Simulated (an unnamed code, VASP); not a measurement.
**Cross-check of Bi (Bismuth) between VASP and the unnamed code**

One calculation is typed for both programs; each brings its own data sets. How far apart do they land? The structure shown is the end of the unnamed-code relaxation below.

Calculated with the unnamed code; plane waves, with VASP 6.6.1 beside it; PBEsol.

## (1) The structure

Symmetry: R-3m, No. 166, trigonal system. The conventional cell has a = 4.503 Å, b = 4.503 Å, c = 11.885 Å, α = 90.00°, β = 90.00°, γ = 120.00°. Nearest to Bi lie 3 Bi at 3.08 Å.

## (2) the unnamed code: relaxation, PBEsol

The unnamed code runs on its PAW soft_1 files.

This run makes the geometry at which the two programs are then compared.

input.yaml

```yaml
crystal:
  lattice:
    - [2.2571128588, 1.3031447166, 3.9615857811]
    - [-2.2571128588, 1.3031447166, 3.9615857811]
    - [0.0, -2.6062894331, 3.9615857812]
  atoms:
    - { symbol: Bi, position: [0.236227573, 0.2362275659, 0.236227573] }
    - { symbol: Bi, position: [0.763772427, 0.7637724341, 0.763772427] }
  conventional_axes: [[1, -1, 0], [0, 1, -1], [1, 1, 1]]
kpoints:
  mp_grid: { grid: [12, 12, 12] }
hamiltonian:
  xc: pbesol
  pseudopotentials: { kind: paw, paw: { folder: soft_1 }, xc_functional: pbe }
scf:
  occupations: { method: methfessel_paxton, width: 0.2 }
output:
  forces: true
  stress: true
  eigenvalues: true
relax:
  adjacent_minimum: "off"
  f_tol: 0.001
  max_steps: 60
  cell: { stress_tol: 0.01, fix: [c, angles] }
```

Command:

```console
dft run input.yaml --threads 4 --pin off --max-ram 10240MiB --backend cpu --events-out ev --progress --plain --runs-dir out
```

Numbers of over 12 decimals in the logs are rounded to 6 here.

The log of the run:

```text
Warning: crystal.symmetry: narrowed to the stabiliser of the fixed cell quantities (relax.cell.fix) — unitary ops 12 → 4. The narrowing is safe, since a smaller group never makes results wrong: the run goes on under it, on as many k-points as the starting group would need, or more. Excluded: 8 operations that would move a fixed cell quantity at a test strain (relax.cell.fix fixes c, alpha, beta, gamma). The cell can leave their symmetry as it relaxes.
Engine: dft, aarch64-unknown-linux-gnu
Pseudopotentials: kind: paw
Pseudopotential: Bi, paw, valence charge 15, recommended cutoff 420 eV (normal), soft_1/Bi.paw
Functional definition: PBEsol
  exchange = pbesol_x
  correlation = pbesol_c
Crystal: 2 atoms, lattice volume = 69.914 Å³
Basis set: ecut = 420 eV, 1345 PW (Γ), exchange–correlation on 64×64×64 points (8 copies of the dense FFT grid, shifted against one another)
Bands: 19, of which v1, the nominal top of the filled ones, is band 15 counted from 1 (14 counted from 0)
Symmetry: 4 space group operations
k-points: 476 of 1728
Non-local potential: Bi, projectors of the file, l = 0: 2, l = 1: 2, l = 2: 2, l = 3: 1
PAW form: soft (Blöchl's): semilocal exchange-correlation on the pseudo side does not see the compensation charge
PAW frozen core: Bi, regenerated for the run's functional, and the local potential with it (the file was generated under x = pbe(κ = 0.804, μ = 0.219515), c = pbe(β = 0.066725))
PAW one-centre angular grid: Bi, 590 points (default); XC on 64 Gauss nodes
Initial density: superposition of atomic densities (chi_scale 0.1, normalization cell)
Initial wavefunctions: pseudopotential atomic-orbital guess
Functional: x = pbesol(κ = 0.804, μ = 0.123457), c = pbesol(β = 0.046)
SCF iter   1: F=—  HF=-24488.942022 eV  |F-HF|=—  |Δ(HF+E_count)|=         —  Δρ=1.12e-2  dr2=7.59e-2  ethr=3.10e-3  ⟨swp⟩=5.5  Hψ=43720  notcnv=0
preconditioner: auto → Kerker (q_TF=auto, 2.369 Å⁻¹)  [metal: Δε(μ)=0.037 eV  Ē_g=20.164 eV  σ=0.200 eV  W_gap=0.16  n_scr=14 (ndim 8)  ℏωp=24.3 eV  f_vac=0.000  D(μ)=0.24/eV (n_scr^D=0)]
SCF iter   2: F=—  HF=-24488.932702 eV  |F-HF|=—  |Δ(HF+E_count)|=   9.32e-3  S|Δr|=    0.00e0  Δρ=7.24e-3  dr2=3.33e-2  ethr=2.53e-4  ⟨swp⟩=1.0  Hψ=12852  notcnv=0
SCF iter   3: F=—  HF=-24488.928322 eV  |F-HF|=—  |Δ(HF+E_count)|=   4.38e-3  S|Δr|=    0.00e0  Δρ=8.77e-4  dr2=8.11e-4  ethr=1.11e-4  ⟨swp⟩=2.0  Hψ=16201  notcnv=0
SCF iter   4: F=—  HF=-24488.928254 eV  |F-HF|=—  |Δ(HF+E_count)|=   6.73e-5  S|Δr|=    0.00e0  Δρ=3.78e-4  dr2=1.22e-4  ethr=2.70e-6  ⟨swp⟩=2.0  Hψ=16190  notcnv=0
SCF iter   5: F=—  HF=-24488.928231 eV  |F-HF|=—  |Δ(HF+E_count)|=   2.27e-5  S|Δr|=    0.00e0  Δρ=1.33e-4  dr2=2.34e-5  ethr=4.08e-7  ⟨swp⟩=2.0  Hψ=15216  notcnv=0
SCF iter   6: F=—  HF=-24488.928236 eV  |F-HF|=—  |Δ(HF+E_count)|=   4.48e-6  S|Δr|=    0.00e0  Δρ=2.78e-5  dr2=9.40e-7  ethr=7.80e-8  ⟨swp⟩=2.0  Hψ=11458  notcnv=0
SCF iter   7: F=-24488.928236 eV  HF=-24488.928236 eV  |F-HF|=1.02e-8  |Δ(HF+E_count)|=   2.04e-7  S|Δr|=    0.00e0  Δρ=6.03e-6  dr2=5.58e-8  ethr=3.33e-10  ⟨swp⟩=6.2  Hψ=44441  notcnv=0
SCF 1 converged in 7 iterations: F = -24488.928236 eV  dr2 = 5.58e-8
  greatest PAW one-centre occupation: 0.988 electrons in one spin orbital (limit 2), on the Bi atom at site 1 (counted from 0), in its partial waves of l = 2
relax step   1: F+E_penalty+E_count = -24488.92823616 eV  Δ(F+E_penalty+E_count) = +0.000e0 eV  max|allowed force component| = 5.846e-2 eV/Å  Δτ_max = 0.0000 Å  P = -0.540 GPa  Ω = 69.914 Å³  fix = [c, alpha, beta, gamma]  reactions: c -0.900 GPa; alpha +0.000, beta -0.000, gamma +0.000 GPa/rad  (7 SCF iters, dr2 threshold 1.00e-7 eV, accepted)
[...]
relax step   2: F+E_penalty+E_count = -24488.92872944 eV  Δ(F+E_penalty+E_count) = -4.933e-4 eV  max|allowed force component| = 3.221e-2 eV/Å  Δτ_max = 0.0081 Å  P = +0.030 GPa  Ω = 69.353 Å³  energy of the carried Pulay correction = +3.799e-5 eV  fix = [c, alpha, beta, gamma]  reactions: c -0.380 GPa; alpha -0.000, beta +0.000, gamma -0.000 GPa/rad  (4 SCF iters, dr2 threshold 2.00e-7 eV, accepted)
[...]
relax step   3: F+E_penalty+E_count = -24488.92896263 eV  Δ(F+E_penalty+E_count) = -2.332e-4 eV  max|allowed force component| = 1.445e-3 eV/Å  Δτ_max = 0.0028 Å  P = -0.194 GPa  Ω = 69.579 Å³  energy of the carried Pulay correction = +2.270e-5 eV  fix = [c, alpha, beta, gamma]  reactions: c -0.579 GPa; alpha -0.000, beta +0.000, gamma -0.000 GPa/rad  (4 SCF iters, dr2 threshold 1.38e-7 eV, accepted)
[...]
relax step   4: F+E_penalty+E_count = -24488.92896290 eV  Δ(F+E_penalty+E_count) = -2.676e-7 eV  max|allowed force component| = 2.325e-4 eV/Å  Δτ_max = 0.0002 Å  P = -0.191 GPa  Ω = 69.579 Å³  energy of the carried Pulay correction = +2.270e-5 eV  fix = [c, alpha, beta, gamma]  reactions: c -0.574 GPa; alpha -0.000, beta +0.000, gamma -0.000 GPa/rad  (5 SCF iters, dr2 threshold 1.30e-10 eV, accepted)
[...]
relax step   5: F+E_penalty+E_count = -24488.92893904 eV  Δ(F+E_penalty+E_count) = +2.386e-5 eV  max|allowed force component| = 2.334e-4 eV/Å  Δτ_max = 0.0000 Å  P = -0.191 GPa  Ω = 69.579 Å³  fix = [c, alpha, beta, gamma]  reactions: c -0.574 GPa; alpha -0.000, beta +0.000, gamma -0.000 GPa/rad  stress off target by 6.10e-4 GPa on what of the cell is left free  SCF on the basis re-selected at this cell (its energy is not comparable with the rows above)  (5 SCF iters)
basis re-selected at this cell: Δ(F+E_penalty+E_count) = +2.386e-5 eV, ΔP = -0.000 GPa vs the last step (what re-selecting the basis moved, of the pressure what is left beyond the Pulay correction that the steps carried, after the strain that the cell walked since its last selection, with what the two solves' SCF thresholds leave and, on support functions, any second-order correction that the steps lacked; it is no m [...]
SCF converged after 5 iterations
Stability not checked: this state was not tested for a lower state beside it, because cold or Methfessel-Paxton smearing, or corrected tetrahedra, fill the levels in a way that the test cannot read (fill_not_monotonic; see scf.lower_state_search)
Free energy (F): -24488.928939 eV
Harris-Foulkes:  -24488.928939 eV  (|F-HF|=0.00e0)
Internal energy: -24488.930247 eV  (E = F + TS)
E sigma→0 (E₀):  -24488.929266 eV
Entropy (-TS):   0.001308 eV (0.654 meV/atom)
Fermi energy:    9.739603 eV
--- Per-component energies (eV) ---
  E_band       = -216.230852
  E_kinetic    = 508.638478
  E_local      = -2697.111125  (includes V_loc(G=0)·N_el)
  E_nonlocal   = 820.612758
  E_hartree    = 1002.462630
  E_xc         = -300.516131
  E_vxc        = -261.515314  (∫ρ·V_xc dr)
  E_paw        = -21019.204207  (= ΣΔE_a)
  E_vpaw       = -591.781341  (= ΣTr[D̂ρ^β])
  E_aug_tail   = 0.000427  (compensation charges beyond the density's cutoff)
  E_ewald      = -2803.992665
  E_core_change = 0.179589  (= ΣΔE_core)
  E_smearing   = 0.001308  (= −TS)
  E_closure    = 0.000000  (closes the sum)
  Σ components = -24488.928939   (vs F -24488.928939, Δ=0.00e0)
--- Forces (eV/Å), atoms counted from 1 ---
  atom   1  Bi    -0.00000001     0.00000001    -0.00023338
  atom   2  Bi     0.00000001    -0.00000001     0.00023338
  max |Σ_I F_I| component: 0.00e0 eV/Å
--- Stress (GPa, compression-positive) ---
        0.000610       0.000000      -0.000000
        0.000000       0.000610       0.000000
       -0.000000       0.000000      -0.574153
  P = ⅓ Tr σ = -0.1910 GPa (-1.910 kbar)
--- Band table (eV; the first three rows and the last of 476) ---
  k-point 0: bands = [... 11 lower, 2.2816, 8.1073, 8.5907, 8.5907, 12.3931, 12.7391, 12.7391, 15.2095]
  k-point 1: bands = [... 11 lower, 2.1270, 8.1498, 8.5775, 8.5859, 12.2658, 12.3927, 12.5605, 14.9861]
  k-point 2: bands = [... 11 lower, 1.6991, 8.2378, 8.5782, 8.5784, 11.5838, 11.9956, 12.1164, 14.7278]
  k-point 475: bands = [... 11 lower, -0.3400, 8.9506, 9.2565, 9.2565, 10.4116, 10.4116, 10.4442, 16.7626]
--- Relaxed structure (4 steps of the walk, 4 accepted, 1 SCFs on fresh bases) ---
  F+E_penalty+E_count = -24488.92893904 eV   max|allowed force component| = 2.334e-4 eV/Å   (the final SCF, on the basis selected at the relaxed cell)
  cell:  # Å, volume = 69.5786 Å³
    - [2.251686, 1.300012, 3.961586]
    - [-2.251686, 1.300012, 3.961586]
    - [1.055438546653287e-18, -2.600023, 3.961586]
  atoms:
    - { symbol: Bi, position: [0.235766, 0.235766, 0.235766] }
    - { symbol: Bi, position: [0.764234, 0.764234, 0.764234] }
```

Run time: 40 s. Hardware: 4 threads of Arm Neoverse V1, shared host; peak memory 0.77 GiB.

## (3) VASP: single point, PBEsol, pair 1

The same cell, functional, mesh and smearing now go to VASP, with its own data sets.

Lines of VASP's logs that name or quote its potential files are left out.

INCAR

```
SYSTEM = Bi
PREC = Accurate
ENCUT = 500
EDIFF = 1E-06
NELM = 120
ISMEAR = 1
SIGMA = 0.2
LREAL = .FALSE.
ALGO = Normal
GGA = PS
NBANDS = 21
LORBIT = 11
LWAVE = .FALSE.
LCHARG = .FALSE.
ISIF = 2
LASPH = .TRUE.
GGA_COMPAT = .FALSE.
KPAR = 2
```

POSCAR

```
Bi
1.0
    2.2516862787      1.3000116792      3.9615857811
   -2.2516862787      1.3000116792      3.9615857811
    0.0000000000     -2.6000233583      3.9615857812
Bi
2
Direct
    0.2357662627      0.2357662614      0.2357662627
    0.7642337373      0.7642337386      0.7642337373
```

KPOINTS

```
Automatic mesh
0
Gamma
12 12 12
0 0 0
```

The projector-augmented-wave data sets are Bi_d (PBE family, release 64).

Command:

```console
mpirun -np 2 vasp_std
```

The log of the run:

```text
[banner, memory and clock lines left out]
running    2 mpi-ranks, on    1 nodes
 distrk:  each k-point on    1 cores,    2 groups
 distr:  one band on    1 cores,    1 groups

 POSCAR found type information on POSCAR Bi
 POSCAR found :  1 types and       2 ions
|                                                                             |
|               ----> ADVICE to this user running VASP <----                  |
|                                                                             |
|     You enforced a specific xc type in the INCAR file but a different       |
|     [... a line on the potential file left out ...]
|     I HOPE YOU KNOW WHAT YOU ARE DOING!                                     |
|                                                                             |

 LDA part: xc-table for (Slater+PW92), standard interpolation
 POSCAR, INCAR and KPOINTS ok, starting setup
 FFT: planning ... GRIDC
 FFT: planning ... GRID_SOFT
 FFT: planning ... GRID
 WAVECAR not read
 entering main loop
       N       E                     dE             d eps       ncg     rms          rms(c)
DAV:   1     0.300010154054E+03    0.30001E+03   -0.16084E+04  7946   0.168E+03
DAV:   2     0.165957501146E+02   -0.28341E+03   -0.27739E+03  8003   0.438E+02
DAV:   3    -0.773394950197E+01   -0.24330E+02   -0.24026E+02  9438   0.146E+02
DAV:   4    -0.857916063077E+01   -0.84521E+00   -0.84473E+00  9470   0.298E+01
DAV:   5    -0.861845777315E+01   -0.39297E-01   -0.39296E-01 11186   0.574E+00    0.107E+00
DAV:   6    -0.860693859970E+01    0.11519E-01   -0.21161E-02 10327   0.164E+00    0.626E-01
DAV:   7    -0.860229220974E+01    0.46464E-02   -0.14256E-02 10006   0.141E+00    0.118E-01
DAV:   8    -0.860226422554E+01    0.27984E-04   -0.17036E-03  9164   0.522E-01    0.168E-02
DAV:   9    -0.860226942805E+01   -0.52025E-05   -0.77157E-05 11903   0.849E-02    0.937E-03
DAV:  10    -0.860226890978E+01    0.51827E-06   -0.36970E-06  8037   0.147E-02
   1 F= -.86022689E+01 E0= -.86027127E+01  d E =0.133126E-02
```

Hardware: 2 MPI ranks of Intel Xeon Platinum 8488C (Sapphire Rapids), shared host.

Parts of OUTCAR (step 3):

```text
ion  position               nearest neighbor table
   1  0.236  0.236  0.236-   2 3.08   2 3.08   2 3.08   2 3.48   2 3.48   2 3.48
   2  0.764  0.764  0.764-   1 3.08   1 3.08   1 3.08   1 3.48   1 3.48   1 3.48

  LATTYP: Found a trigonal (rhomboedric) cell.
 ALAT       =     4.7385950834
 COS(alpha) =     0.5484076677

 Subroutine GETGRP returns: Found 12 space group operations
 (whereof 12 operations were pure point group operations)

The static configuration has the point symmetry D_3d.

 Found    189 irreducible k-points:

   k-points           NKPTS =    189   k-points in BZ     NKDIM =    189   number of bands    NBANDS=     21

   dimension x,y,z NGX =    36 NGY =   36 NGZ =   36
   dimension x,y,z NGXF=    72 NGYF=   72 NGZF=   72

   ENCUT  =  500.0 eV  36.75 Ry    6.06 a.u.   8.64  8.64  8.64*2*pi/ulx,y,z

   NELECT =      30.0000    total number of electrons

 k-points in reciprocal lattice and weights: Automatic mesh
   0.00000000  0.00000000  0.00000000       0.001
   0.08333333 -0.00000000  0.00000000       0.003
   0.16666667  0.00000000  0.00000000       0.003
   0.25000000  0.00000000  0.00000000       0.003
   0.33333333 -0.00000000 -0.00000000       0.003
   0.41666667 -0.00000000  0.00000000       0.003
   0.50000000  0.00000000  0.00000000       0.002
   0.08333333  0.08333333  0.00000000       0.003
   0.16666667  0.08333333  0.00000000       0.007
[...]
-0.41666667  0.50000000  0.41666667       0.003
   0.50000000  0.50000000  0.50000000       0.001

 average (electrostatic) potential at core
       1-104.2387       2-104.2387

 E-fermi :   6.2945

 k-point     1 :       0.0000    0.0000    0.0000
  band No.  band energies     occupation
    ...
     11      -6.8608      2.00000
     12      -1.1641      2.00000
     13       4.6624      2.00000
     14       5.1438      2.00000
     15       5.1438      2.00000
     16       8.9417     -0.00000
     17       9.2916     -0.00000
     18       9.2916     -0.00000
     19      11.7730      0.00000
     20      12.0880      0.00000
    ...

 k-point     2 :       0.0833   -0.0000    0.0000
  band No.  band energies     occupation
    ...
     11      -6.7943      2.00000
     12      -1.3188      2.00000
     13       4.7049      2.00000
     14       5.1308      2.00000
     15       5.1389      2.00000
     16       8.8160     -0.00000
     17       8.9452     -0.00000
     18       9.1137     -0.00000
     19      11.5463      0.00000
     20      11.7264      0.00000
    ...

 k-point     3 :       0.1667    0.0000    0.0000
  band No.  band energies     occupation
    ...
     11      -6.5962      2.00000
     12      -1.7467      2.00000
     13       4.7926      2.00000
     14       5.1313      2.00000
     15       5.1322      2.00000
     16       8.1377     -0.00000
     17       8.5473     -0.00000
     18       8.6708     -0.00000
     19      11.2866      0.00000
     20      11.8425      0.00000
    ...

  Total       -0.0340076     -0.0340076     -0.2805579      0.0000000     -0.0000000      0.0000000
  in kB       -0.7830894     -0.7830894     -6.4603746      0.0000000     -0.0000000      0.0000000
  external PRESSURE =      -2.6755178 kB  Pullay stress =       0.0000000 kB

  energy-cutoff  :      500.00
  volume of cell :       69.58
      direct lattice vectors                 reciprocal lattice vectors
     2.251686279  1.300011679  3.961585781     0.222055801  0.128203976  0.084141390
    -2.251686279  1.300011679  3.961585781    -0.222055801  0.128203976  0.084141390
     0.000000000 -2.600023358  3.961585781     0.000000000 -0.256407953  0.084141390

 POSITION                                       TOTAL-FORCE (eV/Angst)
 -----------------------------------------------------------------------------------
      0.00000     -0.00000      2.80202         0.000000      0.000000      0.003048
     -0.00000      0.00000      9.08273         0.000000     -0.000000     -0.003048
 -----------------------------------------------------------------------------------
    total drift:                                0.000000      0.000000      0.000000

  FREE ENERGIE OF THE ION-ELECTRON SYSTEM (eV)
  ---------------------------------------------------
  free  energy   TOTEN  =        -8.6022689098 eV

  energy  without entropy=       -8.6036001732  energy(sigma->0) =       -8.60271266

 total charge
# of ion       s       p       d       tot
------------------------------------------
    1        1.525   1.355   9.914  12.794
    2        1.525   1.355   9.914  12.794
--------------------------------------------------
tot          3.050   2.710  19.827  25.588

[... 3 further parts left out ...]
```

The run ends at a pressure of -0.27 GPa, with forces up to 0.0030 eV/Å.

## (4) Comparison

Known differences besides the potentials themselves: the cutoff is 420 eV in the unnamed code and 500 eV in VASP; the unnamed code makes its cores anew for this functional, VASP keeps those of its PBE data sets; the unnamed code's pressure holds a Pulay correction, VASP's none. Total energies have different zeros and are not compared.

Both answers:

| quantity | unnamed code | VASP | difference |
| --- | --- | --- | --- |
| pressure (GPa) | -0.19 | -0.27 | +0.08 |

The largest component of a force difference here is 3 meV/Å.

## (5) the unnamed code: relaxation, PBEsol

This run makes the geometry at which the two programs are then compared. The cell compared in this pair holds 69.93 Å³, against 69.58 Å³ for the pair before.

The structure compared here is the end of the unnamed-code relaxation.

input.yaml, the sections that differ from step 2:

```yaml
crystal:
  lattice:
    - [2.2516862787, 1.3000116792, 4.0004248574]
    - [-2.2516862787, 1.3000116792, 4.0004248574]
    - [0.0, -2.6000233583, 4.0004248575]
  atoms:
    - { symbol: Bi, position: [0.2357662627, 0.2357662614, 0.2357662627] }
    - { symbol: Bi, position: [0.7642337373, 0.7642337386, 0.7642337373] }
  conventional_axes: [[1, -1, 0], [0, 1, -1], [1, 1, 1]]
# kpoints, hamiltonian, scf, output, relax: as in step 2
```

Command:

```console
dft run input.yaml --threads 4 --pin off --max-ram 10240MiB --backend cpu --events-out ev --progress --plain --runs-dir out
```

The log of the run:

```text
[...]
Crystal: 2 atoms, lattice volume = 70.261 Å³
Basis set: ecut = 420 eV, 1351 PW (Γ), exchange–correlation on 64×64×64 points (8 copies of the dense FFT grid, shifted against one another)
Bands: 19, of which v1, the nominal top of the filled ones, is band 15 counted from 1 (14 counted from 0)
Symmetry: 4 space group operations
k-points: 476 of 1728
[...]
k-point 475: bands = [... 11 lower, -0.3777, 8.9075, 9.2082, 9.2082, 10.4086, 10.4086, 10.4328, 16.5989]
--- Relaxed structure (4 steps of the walk, 4 accepted, 1 SCFs on fresh bases) ---
[...]
cell:  # Å, volume = 69.9340 Å³
    - [2.246445, 1.296986, 4.000425]
    - [-2.246445, 1.296986, 4.000425]
    - [-1.3600711409154365e-19, -2.593972, 4.000425]
  atoms:
    - { symbol: Bi, position: [0.235301, 0.235301, 0.235301] }
    - { symbol: Bi, position: [0.764699, 0.764699, 0.764699] }
[key lines of the parts left out:]
SCF converged after 5 iterations
Free energy (F): -24488.925960 eV
Fermi energy:    9.675156 eV
P = ⅓ Tr σ = -0.2748 GPa (-2.748 kbar)
```

Wall time 40 s (4 threads of Arm Neoverse V1, shared host); peak memory 0.78 GiB.

[end of part 1 of 2]

[Lines on the potential files, build, host, timing and source positions are cut from VASP's logs without a mark.]

[Logs are printed without paths, hosts, clocks, repeated set-up lines and the standing remarks that a program may print on its own settings, such as how far it seeks lower states.]

[Hosts, paths, dates, database ids (printed as entryN), source tags and the programs' standing remarks are cut or masked in the printed files.]

[VASP runs that did not converge can be left out without a line of their own.]
